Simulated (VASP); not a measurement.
**VASP 6.6.1 run: RbCaH₃**

INCAR

```
LASPH = .TRUE.
LCHARG = .FALSE.
NELM = 120
SIGMA = 0.02
ISMEAR = -1
LREAL = .FALSE.
ALGO = Conjugate
NBANDS = 19
ENCUT = 520
NSW = 0
LWAVE = .FALSE.
IBRION = -1
EDIFF = 1E-7
GGA = PE
ISIF = 2
PREC = Accurate
```

KPOINTS

```
KPOINTS created by Atomic Simulation Environment
0
Gamma
6 6 6
0 0 0
```

POSCAR

```
Rb Ca H
 1.0000000000000000
     4.5165193057000002    0.0000000000000000    0.0000000000000000
     0.0000000000000000    4.4388351737000002    0.0000000000000000
     0.0000000000000000    0.0000000000000000    4.5165193057000002
 Rb  Ca  H
   1   1   3
Cartesian
  0.0000000000000000  0.0000000000000000  0.0000000000000000
  2.2582596528500001  2.2194175868500001  2.2582596528500001
  0.0000000000000000  2.2194175868500001  2.2582596528500001
  2.2582596528500001  0.0000000000000000  2.2582596528500001
  2.2582596528500001  2.2194175868500001  0.0000000000000000
```

The recommended PBE PAW datasets give the neutral cell 22 valence electrons.

Command

```
mpirun -np 1 vasp_std
```

OSZICAR

```
N       E                     dE             d eps       ncg     rms           ort
DAV:   1     0.141309666326E+03    0.14131E+03   -0.11077E+04   760   0.110E+03
DAV:   2    -0.725240864592E+01   -0.14856E+03   -0.14550E+03   760   0.256E+02
DAV:   3    -0.162624412283E+02   -0.90100E+01   -0.89796E+01   760   0.545E+01
DAV:   4    -0.164944414715E+02   -0.23200E+00   -0.23177E+00   760   0.735E+00
DAV:   5    -0.165019281956E+02   -0.74867E-02   -0.74860E-02   760   0.877E-01
SDA:   6    -0.139788570629E+02    0.25231E+01   -0.74860E-02   760   0.265E+01   0.000E+00
CGA:   7    -0.147543938227E+02   -0.77554E+00   -0.77414E+00   760   0.433E+00   0.158E-01
CGA:   8    -0.148716778067E+02   -0.11728E+00   -0.11730E+00   760   0.981E-01   0.142E-03
CGA:   9    -0.149038836271E+02   -0.32206E-01   -0.32260E-01   760   0.380E-01  -0.479E-03
CGA:  10    -0.149157637408E+02   -0.11880E-01   -0.11897E-01   760   0.882E-02  -0.165E-03
CGA:  11    -0.149181484825E+02   -0.23847E-02   -0.23858E-02   760   0.345E-02  -0.281E-04
CGA:  12    -0.149192163430E+02   -0.10679E-02   -0.10689E-02   760   0.108E-02  -0.133E-04
CGA:  13    -0.149195997968E+02   -0.38345E-03   -0.38322E-03   760   0.556E-03   0.219E-05
CGA:  14    -0.149198646715E+02   -0.26487E-03   -0.26617E-03   760   0.279E-03  -0.594E-05
CGA:  15    -0.149199706714E+02   -0.10600E-03   -0.10656E-03   760   0.832E-04  -0.526E-05
CGA:  16    -0.149199982157E+02   -0.27544E-04   -0.27531E-04   760   0.210E-04   0.274E-06
CGA:  17    -0.149200068336E+02   -0.86180E-05   -0.86327E-05   760   0.738E-05  -0.129E-06
CGA:  18    -0.149200101848E+02   -0.33511E-05   -0.34442E-05   760   0.329E-05  -0.570E-06
CGA:  19    -0.149200115586E+02   -0.13738E-05   -0.13686E-05   760   0.127E-05   0.411E-07
CGA:  20    -0.149200121305E+02   -0.57188E-06   -0.56434E-06   760   0.511E-06   0.723E-07
CGA:  21    -0.149200123702E+02   -0.23974E-06   -0.23205E-06   760   0.202E-06   0.923E-07
SDA:  22    -0.149200124593E+02   -0.89099E-07   -0.88106E-07   760   0.748E-07   0.666E-07
   1 F= -.14920012E+02 E0= -.14920012E+02  d E =-.505659E-13
```

Standard output (part)

```
POSCAR found type information on POSCAR RbCaH
 POSCAR found :  3 types and       5 ions
 LDA part: xc-table for (Slater+PW92), standard interpolation
 POSCAR, INCAR and KPOINTS ok, starting setup
 WAVECAR not read
 entering main loop
 gam= 0.000 g(H,U,f)=  0.222E+01 0.429E+00 0.262E-12 ort(H,U,f) = 0.000E+00 0.000E+00 0.000E+00
 gam= 0.000 trial= 0.400  step=  0.5838 mean=  0.4000
 gam= 0.163 g(H,U,f)=  0.372E+00 0.609E-01 0.471E-11 ort(H,U,f) =-0.149E+00 0.165E+00 0.114E-10
 gam= 0.163 trial= 0.418  step=  0.5387 mean=  0.4184
 gam= 0.227 g(H,U,f)=  0.801E-01 0.180E-01 0.265E-13 ort(H,U,f) =-0.490E-01 0.491E-01 0.617E-13
 gam= 0.227 trial= 0.430  step=  0.6572 mean=  0.4304
 gam= 0.387 g(H,U,f)=  0.342E-01 0.384E-02 0.549E-14 ort(H,U,f) =-0.136E-01 0.131E-01 0.212E-13
 gam= 0.387 trial= 0.453  step=  0.6289 mean=  0.4531
 gam= 0.232 g(H,U,f)=  0.873E-02 0.902E-04 0.233E-14 ort(H,U,f) =-0.115E-02 0.987E-03 0.375E-13
 gam= 0.232 trial= 0.471  step=  0.5432 mean=  0.4707
 gam= 0.391 g(H,U,f)=  0.339E-02 0.631E-04 0.656E-15 ort(H,U,f) = 0.173E-03-0.201E-03-0.817E-14
 gam= 0.391 trial= 0.478  step=  0.6209 mean=  0.4779
 gam= 0.311 g(H,U,f)=  0.997E-03 0.789E-04 0.385E-14 ort(H,U,f) = 0.515E-04-0.648E-04-0.622E-14
 gam= 0.311 trial= 0.492  step=  0.7154 mean=  0.4922
 gam= 0.517 g(H,U,f)=  0.521E-03 0.355E-04 0.177E-14 ort(H,U,f) =-0.306E-04 0.328E-04 0.107E-14
 gam= 0.517 trial= 0.515  step=  0.9551 mean=  0.5145
...
```

From OUTCAR

```
k-points           NKPTS =     40   k-points in BZ     NKDIM =     40   number of bands    NBANDS=     19

   NELECT =      22.0000    total number of electrons

   dimension x,y,z NGX =    36 NGY =   36 NGZ =   36
   dimension x,y,z NGXF=    72 NGYF=   72 NGZF=   72

  energy-cutoff  :      520.00
  volume of cell :       90.55
      direct lattice vectors                 reciprocal lattice vectors
     4.516519306  0.000000000  0.000000000     0.221409438  0.000000000  0.000000000
     0.000000000  4.438835174  0.000000000     0.000000000  0.225284328  0.000000000
     0.000000000  0.000000000  4.516519306     0.000000000  0.000000000  0.221409438

 k-points in reciprocal lattice and weights: KPOINTS created by Atomic Simulation Env
   0.00000000  0.00000000  0.00000000       0.005
   0.16666667  0.00000000  0.00000000       0.019
   0.33333333  0.00000000  0.00000000       0.019
   0.50000000  0.00000000  0.00000000       0.009
   0.00000000  0.16666667  0.00000000       0.009
   0.16666667  0.16666667  0.00000000       0.037
   0.33333333  0.16666667  0.00000000       0.037
   0.50000000  0.16666667  0.00000000       0.019
   ...

 E-fermi :  -0.5856

 k-point     1 :       0.0000    0.0000    0.0000
  band No.  band energies     occupation
      1     -39.5354      2.00000
      2     -26.3873      2.00000
      3     -20.5616      2.00000
      4     -20.5616      2.00000
      5     -20.5503      2.00000
      6     -10.4479      2.00000
      7     -10.4479      2.00000
      8     -10.4353      2.00000
      9      -3.9042      2.00000
     10      -1.5634      2.00000
     11      -1.5628      2.00000
     12       5.0784      0.00000
     13       5.1512      0.00000
     14       5.1512      0.00000
     15       6.3746      0.00000
     16       6.4938      0.00000
     17       6.4938      0.00000
     18       6.5250      0.00000
     19       6.7330      0.00000

 k-point     2 :       0.1667    0.0000    0.0000
  band No.  band energies     occupation
      1     -39.5351      2.00000
      2     -26.3858      2.00000
      3     -20.5696      2.00000
      4     -20.5611      2.00000
      5     -20.5498      2.00000
      6     -10.5023      2.00000
      7     -10.4448      2.00000
      8     -10.4322      2.00000
      9      -3.6774      2.00000
     10      -1.5339      2.00000
     11      -1.5084      2.00000
     12       4.9444      0.00000
     13       5.0159      0.00000
     14       5.2195      0.00000
     15       5.5841      0.00000
     16       5.9169      0.00000
     17       6.1586      0.00000
     18       6.3681      0.00000
     19       7.0077      0.00000

 k-point     3 :       0.3333    0.0000    0.0000
  band No.  band energies     occupation
      1     -39.5346      2.00000
      2     -26.3827      2.00000
      3     -20.5856      2.00000
      4     -20.5602      2.00000
      5     -20.5490      2.00000
      6     -10.6069      2.00000
      7     -10.4387      2.00000
      8     -10.4260      2.00000
      9      -3.1061      2.00000
     10      -1.6150      2.00000
     11      -1.3931      2.00000
     12       4.7206      0.00000
     13       4.7891      0.00000
     14       4.9731      0.00000
     15       5.1533      0.00000
     16       5.3715      0.00000
     17       5.6451      0.00000
     18       5.8292      0.00000
     19       6.6515      0.00000

 ...

  Total        0.3401032      0.7882350      0.3401032      0.0000000      0.0000000      0.0000000
  in kB        6.0178947     13.9472808      6.0178947      0.0000000      0.0000000      0.0000000
  external PRESSURE =       8.6610234 kB  Pullay stress =       0.0000000 kB

 POSITION                                       TOTAL-FORCE (eV/Angst)
 -----------------------------------------------------------------------------------
      0.00000      0.00000      0.00000         0.000000      0.000000      0.000000
      2.25826      2.21942      2.25826         0.000000      0.000000      0.000000
      0.00000      2.21942      2.25826         0.000000      0.000000      0.000000
      2.25826      0.00000      2.25826         0.000000      0.000000      0.000000
      2.25826      2.21942      0.00000         0.000000      0.000000      0.000000
 -----------------------------------------------------------------------------------
    total drift:                                0.000000      0.000000      0.000000

  FREE ENERGIE OF THE ION-ELECTRON SYSTEM (eV)
  ---------------------------------------------------
  free  energy   TOTEN  =       -14.9200124593 eV

  energy  without entropy=      -14.9200124593  energy(sigma->0) =      -14.92001246
```

It converged. Results: gap between bands v and c on the k mesh 3.24 eV; least direct gap on the k mesh 3.24 eV; pressure 0.9 GPa. Band v is the last that the valence electrons fill when counted band by band, and c is the next.

On sound settings PBE gives a gap of 3.24 eV on its mesh and a pressure of 0.9 GPa for the intended cell.

The run took about 66 s on one core of a shared host (Intel Xeon Platinum 8488C) and held 0.3 GiB at most.
